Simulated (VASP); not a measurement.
# MnSe (Fm-3m) in VASP: single point with PBE

Aim: the single point of MnSe with PBE.

All numbers are computed with VASP 6.6.1; they aren't measurements. Logs are shortened: lines on timing, memory, paths and dates and some standing lists are left out, and cuts for length are marked.

## (1) The structure

The structure is cubic, space group Fm-3m (No. 225). The conventional cell has a = 5.382 Å, b = 5.382 Å, c = 5.382 Å, α = 90.00°, β = 90.00°, γ = 90.00°. Around Mn (site symmetry m-3m) lie 6 Se at 2.69 Å. Se (site symmetry m-3m) has 6 Mn at 2.69 Å as nearest neighbours.

## (2) Single point, PBE, collinear spin, typed start

The input, INCAR:

```
SYSTEM = MnSe
  PREC = Accurate
  ENCUT = 520
  EDIFF = 1E-6
  ISMEAR = 0
  SIGMA = 0.1
  LREAL = .False.
  LASPH = .True.
  NELM = 150
  ALGO = Normal
  ISIF = 2
  LWAVE = .False.
  LCHARG = .False.
  ISPIN = 2
  MAGMOM = 4.64 0
  LORBIT = 11
  LMAXMIX = 4
  GGA = PE
  NBANDS = 20
```

The input, KPOINTS:

```
Automatic mesh
0
Gamma
  14 14 14
  0 0 0
```

The input, POSCAR:

```
MnSe
1.0
    0.0000000000      2.6908946409      2.6908946409
    2.6908946409      0.0000000000      2.6908946409
    2.6908946409      2.6908946409      0.0000000000
Mn Se
1 1
Direct
    0.0000000000      0.0000000000      0.0000000000
    0.5000000000      0.5000000000      0.5000000000
```

Potentials or basis: VASP PAW PBE potentials, release 64 (Mn_pv, Se).

Command:

```console
> cat potpaw_PBE.64/Mn_pv/POTCAR potpaw_PBE.64/Se/POTCAR > POTCAR
> mpirun -np 1 vasp_std > vasp.out
```

OUTCAR:

```text
SYSTEM = MnSe
   PREC = Accurate
   ENCUT = 520
   EDIFF = 1E-6
   ISMEAR = 0
   LREAL = .False.
   LASPH = .True.
   NELM = 150
   ISIF = 2
   ISPIN = 2
   LORBIT = 11
   GGA = PE

 ion  position               nearest neighbor table
   1  0.000  0.000  0.000-   2 2.69   2 2.69   2 2.69   2 2.69   2 2.69   2 2.69
   2  0.500  0.500  0.500-   1 2.69   1 2.69   1 2.69   1 2.69   1 2.69   1 2.69

  LATTYP: Found a face centered cubic cell.
 ALAT       =     5.3817892818

  Lattice vectors:

 A1 = (   0.0000000000,   2.6908946409,   2.6908946409)
 A2 = (   2.6908946409,   0.0000000000,   2.6908946409)
 A3 = (   2.6908946409,   2.6908946409,   0.0000000000)

Analysis of symmetry for initial positions (statically):
=====================================================================
 Subroutine PRICEL returns:
 Original cell was already a primitive cell.

 Routine SETGRP: Setting up the symmetry group for a
 face centered cubic supercell.

 Subroutine GETGRP returns: Found 48 space group operations
 (whereof 48 operations were pure point group operations)
 out of a pool of 48 trial point group operations.

The static configuration has the point symmetry O_h .

Analysis of symmetry for dynamics (positions and initial velocities):
=====================================================================
 Subroutine PRICEL returns:
 Original cell was already a primitive cell.

 Routine SETGRP: Setting up the symmetry group for a
 face centered cubic supercell.

 Subroutine GETGRP returns: Found 48 space group operations
 (whereof 48 operations were pure point group operations)
 out of a pool of 48 trial point group operations.

The dynamic configuration has the point symmetry O_h .

Analysis of structural, dynamic, and magnetic symmetry:
=====================================================================
 Subroutine PRICEL returns:
 Original cell was already a primitive cell.

 Routine SETGRP: Setting up the symmetry group for a
 face centered cubic supercell.

 Subroutine GETGRP returns: Found 48 space group operations
 (whereof 48 operations were pure point group operations)
 out of a pool of 48 trial point group operations.

The overall configuration has the point symmetry O_h .

 Subroutine INISYM returns: Found 48 space group operations
 (whereof 48 operations are pure point group operations),
 and found     1 'primitive' translations

----------------------------------------------------------------------------------------

                                     Primitive cell

  volume of cell :      38.9691

  direct lattice vectors                    reciprocal lattice vectors
     0.000000000  2.690894641  2.690894641    -0.185811809  0.185811809  0.185811809
     2.690894641  0.000000000  2.690894641     0.185811809 -0.185811809  0.185811809
     2.690894641  2.690894641  0.000000000     0.185811809  0.185811809 -0.185811809

  length of vectors
     3.805499696  3.805499696  3.805499696     0.321835493  0.321835493  0.321835493

  position of ions in fractional coordinates (direct lattice)
     0.000000000  0.000000000  0.000000000
     0.500000000  0.500000000  0.500000000

  ion indices of the primitive-cell ions
   primitive index   ion index
                 1           1
                 2           2

----------------------------------------------------------------------------------------

 KPOINTS: Automatic mesh

Automatic generation of k-mesh.
 Grid dimensions read from file:
 generate k-points for:   14   14   14

 Generating k-lattice:

  Cartesian coordinates                     Fractional coordinates (reciprocal lattice)
    -0.013272272  0.013272272  0.013272272     0.071428571  0.000000000  0.000000000
     0.013272272 -0.013272272  0.013272272     0.000000000  0.071428571  0.000000000
     0.013272272  0.013272272 -0.013272272     0.000000000  0.000000000  0.071428571

  Length of vectors
     0.022988250  0.022988250  0.022988250

  Shift w.r.t. Gamma in fractional coordinates (k-lattice)
     0.000000000  0.000000000  0.000000000

 Subroutine IBZKPT returns following result:
 ===========================================

 Found    104 irreducible k-points:

 Following reciprocal coordinates:
            Coordinates               Weight
  0.000000  0.000000  0.000000      1.000000
  0.071429  0.000000  0.000000      8.000000
  0.142857  0.000000  0.000000      8.000000
  0.214286  0.000000  0.000000      8.000000
  0.285714  0.000000  0.000000      8.000000
  0.357143  0.000000  0.000000      8.000000
[... 16 lines left out ...]
  0.214286  0.142857  0.000000     24.000000
  0.285714  0.142857  0.000000     24.000000
 [... further k-points ...]
   k-points           NKPTS =    104   k-points in BZ     NKDIM =    104   number of bands    NBANDS=     20
   number of dos      NEDOS =    301   number of ions     NIONS =      2
   total plane-waves  NPLWV =  21952
   dimension x,y,z NGX =    28 NGY =   28 NGZ =   28
   dimension x,y,z NGXF=    56 NGYF=   56 NGZF=   56
   ions per type =               1   1
   NGX,Y,Z   is equivalent  to a cutoff of  12.23, 12.23, 12.23 a.u.
   NGXF,Y,Z  is equivalent  to a cutoff of  24.46, 24.46, 24.46 a.u.
 SYSTEM =  MnSe
   PREC   = accura    normal or accurate (medium, high low for compatibility)
   ISTART =      0    job   : 0-new  1-cont  2-samecut
   ICHARG =      2    charge: 1-file 2-atom 10-const
   ISPIN  =      2    spin polarized calculation?
   LNONCOLLINEAR =      F non collinear calculations
   LSORBIT =      F    spin-orbit coupling
   LASPH  =      T    aspherical Exc in radial PAW
   ENCUT  =  520.0 eV  38.22 Ry    6.18 a.u.   7.08  7.08  7.08*2*pi/ulx,y,z
   NELM   =    150;   NELMIN=  2; NELMDL= -5     # of ELM steps
   EDIFF  = 0.1E-05   stopping-criterion for ELM
   LREAL  =      F    real-space projection
   EDIFFG = 0.1E-04   stopping-criterion for IOM
   NSW    =      0    number of steps for IOM
   IBRION =     -1    ionic relax: 0-MD 1-quasi-New 2-CG
   NFREE  =      0    steps in history (QN), initial steepest desc. (CG)
   ISIF   =      2    stress and relaxation
   ISYM   =      2    0-nonsym 1-usesym 2-fastsym
   POTIM  = 0.5000    time-step for ionic-motion
   TEBEG  =    0.0;   TEEND  =   0.0 temperature during run
   PSTRESS=    0.0 pullay stress
   NELECT =      19.0000    total number of electrons
   NUPDOWN=      -1.0000    fix difference up-down
   EMIN   =  10.00;   EMAX   =-10.00  energy-range for DOS
   EFERMI =   0.00;   METHOD = LEGACY
   ISMEAR =     0;   SIGMA  =   0.10  broadening in eV -4-tet -1-fermi 0-gaus
   EFERMI_NEDOS =   21; number of points for ismear=-14 and -15
   IALGO  =     38    algorithm
   IMIX   =      4    mixing-type and parameters
     AMIX     =   0.40;   BMIX     =  1.00
     AMIX_MAG =   1.60;   BMIX_MAG =  1.00
  volume/ion in A,a.u.               =      19.48       131.49
  Fermi-wavevector in a.u.,A,eV,Ry     =   1.288505  2.434921 22.588996  1.660244
  Thomas-Fermi vector in A             =   2.420454
   LORBIT       =     11    0 simple, 1 ext, 2 COOP (PROOUT), +10 PAW based schemes
   GGA     = PE    functional components
   LHFCALC =     F    Hartree Fock is set to
   AEXX    =    0.0000 exact exchange contribution
   IVDW    =     0    specifies the selected vdW correction
   LEPSILON=     F    determine dielectric tensor
   LRPA    =     F    only Hartree local field effects (RPA)
 spin polarized calculation
 Gauss-broadening in eV      SIGMA  =   0.10
  energy-cutoff  :      520.00
  volume of cell :       38.97
 maximum number of plane-waves:      1067
   NGX = 15   NGY = 15   NGZ = 15

 number of electron      19.0000015 magnetization       4.6080506

 Free energy of the ion-electron system (eV)
  ---------------------------------------------------
  ext. energy  EPLUGINS =         0.00000000
  ---------------------------------------------------
  free energy    TOTEN  =       -13.17105496 eV

  energy without entropy =      -13.16507985  energy(sigma->0) =      -13.16806741

 E-fermi :   6.0593     XC(G=0): -10.5192

 val. band max:        6.0526868480   @ k =  -0.2857   0.2143   0.0714
 cond. band min:       6.0702867638   @ k =   0.5000   0.2857   0.0000
 fundamental gap:      0.0175999158
 Fermi energy:         6.0593174348

 spin component 1

 k-point     1 :       0.0000    0.0000    0.0000
  band No.  band energies     occupation
      1     -44.7383      1.00000
      2     -44.7383      1.00000
      3     -44.7383      1.00000
      4      -8.7151      1.00000
      5       2.5826      1.00000
      6       2.5826      1.00000
[... 12 lines left out ...]
     19      16.7484      0.00000
     20      16.7484      0.00000

 k-point     2 :       0.0714    0.0000    0.0000
  band No.  band energies     occupation
      1     -44.7386      1.00000
      2     -44.7384      1.00000
      3     -44.7384      1.00000
      4      -8.6664      1.00000
      5       2.5022      1.00000
      6       2.5274      1.00000
[... 12 lines left out ...]
     19      16.0823      0.00000
     20      17.0046      0.00000

 k-point     3 :       0.1429    0.0000    0.0000
  band No.  band energies     occupation
      1     -44.7393      1.00000
      2     -44.7384      1.00000
      3     -44.7384      1.00000
      4      -8.5248      1.00000
      5       2.1315      1.00000
      6       2.2562      1.00000
[... 12 lines left out ...]
     19      16.1104      0.00000
     20      18.2535      0.00000

 k-point     4 :       0.2143    0.0000    0.0000
  band No.  band energies     occupation
      1     -44.7404      1.00000
      2     -44.7386      1.00000
      3     -44.7386      1.00000
      4      -8.3045      1.00000
      5       1.3654      1.00000
      6       1.9456      1.00000
[... 429 lines left out ...]
 k-point    23 :       0.2143    0.1429    0.0000
  band No.  band energies     occupation
      1     -44.7399      1.00000
      2     -44.7389      1.00000
      3     -44.7388      1.00000
      4      -8.3096      1.00000
      5       1.2664      1.00000
      6       2.2463      1.00000
[... 12 lines left out ...]
     19      18.0301      0.00000
     20      19.5174      0.00000

 k-point    24 :       0.2857    0.1429    0.0000
  band No.  band energies     occupation
      1     -44.7409      1.00000
      2     -44.7391      1.00000
      3     -44.7390      1.00000
      4      -8.0882      1.00000
      5       0.7739      1.00000
      6       1.8683      1.00000
[... 12 lines left out ...]
     19      17.9072      0.00000
     20      21.1373      0.00000

 [... further k-points ...]

 spin component 2

 k-point     1 :       0.0000    0.0000    0.0000
  band No.  band energies     occupation
      1     -40.3112      1.00000
      2     -40.3112      1.00000
      3     -40.3112      1.00000
      4      -8.4980      1.00000
      5       4.6936      1.00000
      6       4.6936      1.00000
[... 12 lines left out ...]
     19      18.2797      0.00000
     20      18.2797      0.00000

 k-point     2 :       0.0714    0.0000    0.0000
  band No.  band energies     occupation
      1     -40.3115      1.00000
      2     -40.3113      1.00000
      3     -40.3112      1.00000
      4      -8.4515      1.00000
      5       4.1885      1.00000
      6       4.4911      1.00000
[... 12 lines left out ...]
     19      17.3653      0.00000
     20      18.3977      0.00000

 k-point     3 :       0.1429    0.0000    0.0000
  band No.  band energies     occupation
      1     -40.3126      1.00000
      2     -40.3114      1.00000
      3     -40.3114      1.00000
      4      -8.3168      1.00000
      5       3.1945      1.00000
      6       4.0902      1.00000
[... 12 lines left out ...]
     19      16.9893      0.00000
     20      19.0981      0.00000

 k-point     4 :       0.2143    0.0000    0.0000
  band No.  band energies     occupation
      1     -40.3140      1.00000
      2     -40.3115      1.00000
      3     -40.3115      1.00000
      4      -8.1082      1.00000
      5       2.1370      1.00000
      6       3.6843      1.00000
[... 429 lines left out ...]
 k-point    23 :       0.2143    0.1429    0.0000
  band No.  band energies     occupation
      1     -40.3134      1.00000
      2     -40.3120      1.00000
      3     -40.3119      1.00000
      4      -8.1109      1.00000
      5       2.3210      1.00000
      6       3.7438      1.00000
[... 12 lines left out ...]
     19      18.8509      0.00000
     20      20.3406      0.00000

 k-point    24 :       0.2857    0.1429    0.0000
  band No.  band energies     occupation
      1     -40.3147      1.00000
      2     -40.3122      1.00000
      3     -40.3120      1.00000
      4      -7.9010      1.00000
      5       1.6128      1.00000
      6       3.2891      1.00000
[... 12 lines left out ...]
     19      18.8698      0.00000
     20      21.6463      0.00000

 [... further k-points ...]

------------------------ aborting loop because EDIFF is reached ----------------------------------------

  FORCE on cell =-STRESS in cart. coord.  units (eV):
  Direction    XX          YY          ZZ          XY          YZ          ZX
  --------------------------------------------------------------------------------------
  -------------------------------------------------------------------------------------
  Total        0.0176099      0.0176099      0.0176099      0.0000000      0.0000000     -0.0000000
  in kB        0.7240133      0.7240133      0.7240133      0.0000000      0.0000000     -0.0000000
  external PRESSURE =       0.7240133 kB  Pullay stress =       0.0000000 kB

 VOLUME and BASIS-vectors are now :
 -----------------------------------------------------------------------------
  energy-cutoff  :      520.00
  volume of cell :       38.97
      direct lattice vectors                 reciprocal lattice vectors
     0.000000000  2.690894641  2.690894641    -0.185811809  0.185811809  0.185811809
     2.690894641  0.000000000  2.690894641     0.185811809 -0.185811809  0.185811809
     2.690894641  2.690894641  0.000000000     0.185811809  0.185811809 -0.185811809

 POSITION                                       TOTAL-FORCE (eV/Angst)
 -----------------------------------------------------------------------------------
      0.00000      0.00000      0.00000         0.000000      0.000000      0.000000
      2.69089      2.69089      2.69089        -0.000000     -0.000000     -0.000000
 -----------------------------------------------------------------------------------
    total drift:                               -0.000000      0.000000      0.000000

  FREE ENERGIE OF THE ION-ELECTRON SYSTEM (eV)
  ---------------------------------------------------
  free  energy   TOTEN  =       -13.1710549609 eV

  energy  without entropy=      -13.1650798507  energy(sigma->0) =      -13.16806741

 total charge

# of ion       s       p       d       tot
------------------------------------------
    1        0.225   6.163   4.949  11.337
    2        1.447   2.400   0.037   3.885
--------------------------------------------------
tot          1.672   8.564   4.986  15.222

 magnetization (x)

# of ion       s       p       d       tot
------------------------------------------
    1        0.056   0.043   4.086   4.185
    2        0.024   0.049   0.016   0.089
--------------------------------------------------
tot          0.081   0.092   4.102   4.274
```

Wall time 2.8 min (1 thread of Intel Xeon Platinum 8259CL at 2.50GHz (Skylake/Cascade Lake), shared host); peak memory 0.26 GiB.

Results:

```
Free energy                                           : -13.1711 eV
Pressure                                              : 0.1 GPa
Band gap on the k mesh                                : none (metal or under the smearing width)
Net moment                                            : 4.61 μB per cell
Site moments                                          : Mn +4.18; Se +0.09 μB
Valence electrons inside the program's atomic spheres : Mn 11.34; Se 3.88
```

Levels at points of the mesh, in eV from the Fermi level:
Spin up:
```
           k point  band 10  band 11  band 12  band 13  band 14  band 15
(0.00, 0.00, 0.00)    -1.53    -1.53    -1.53     1.24     8.33     8.33
(0.50, 0.00, 0.00)    -2.70     0.47     0.47     2.50     4.98     4.98
(0.50, 0.50, 0.00)    -2.92    -2.92    -2.49     0.29     5.03    10.63
```
Spin down:
```tsv
k point	band 4	band 5	band 6	band 7	band 8	band 9	band 10	band 11
(0.00, 0.00, 0.00)	-14.56	-1.37	-1.37	-1.37	0.14	0.14	0.14	0.19
(0.50, 0.00, 0.00)	-13.38	-6.39	-3.19	-3.19	0.98	0.98	1.15	3.00
(0.50, 0.50, 0.00)	-13.21	-5.57	-3.08	-3.08	-0.88	0.57	1.21	1.21
```

Caveat: a cell with one magnetic atom can't hold antiferromagnetic order, which such compounds often take; semilocal functionals often make such compounds metallic where correlation or magnetic order opens a gap, which also shifts bond lengths.
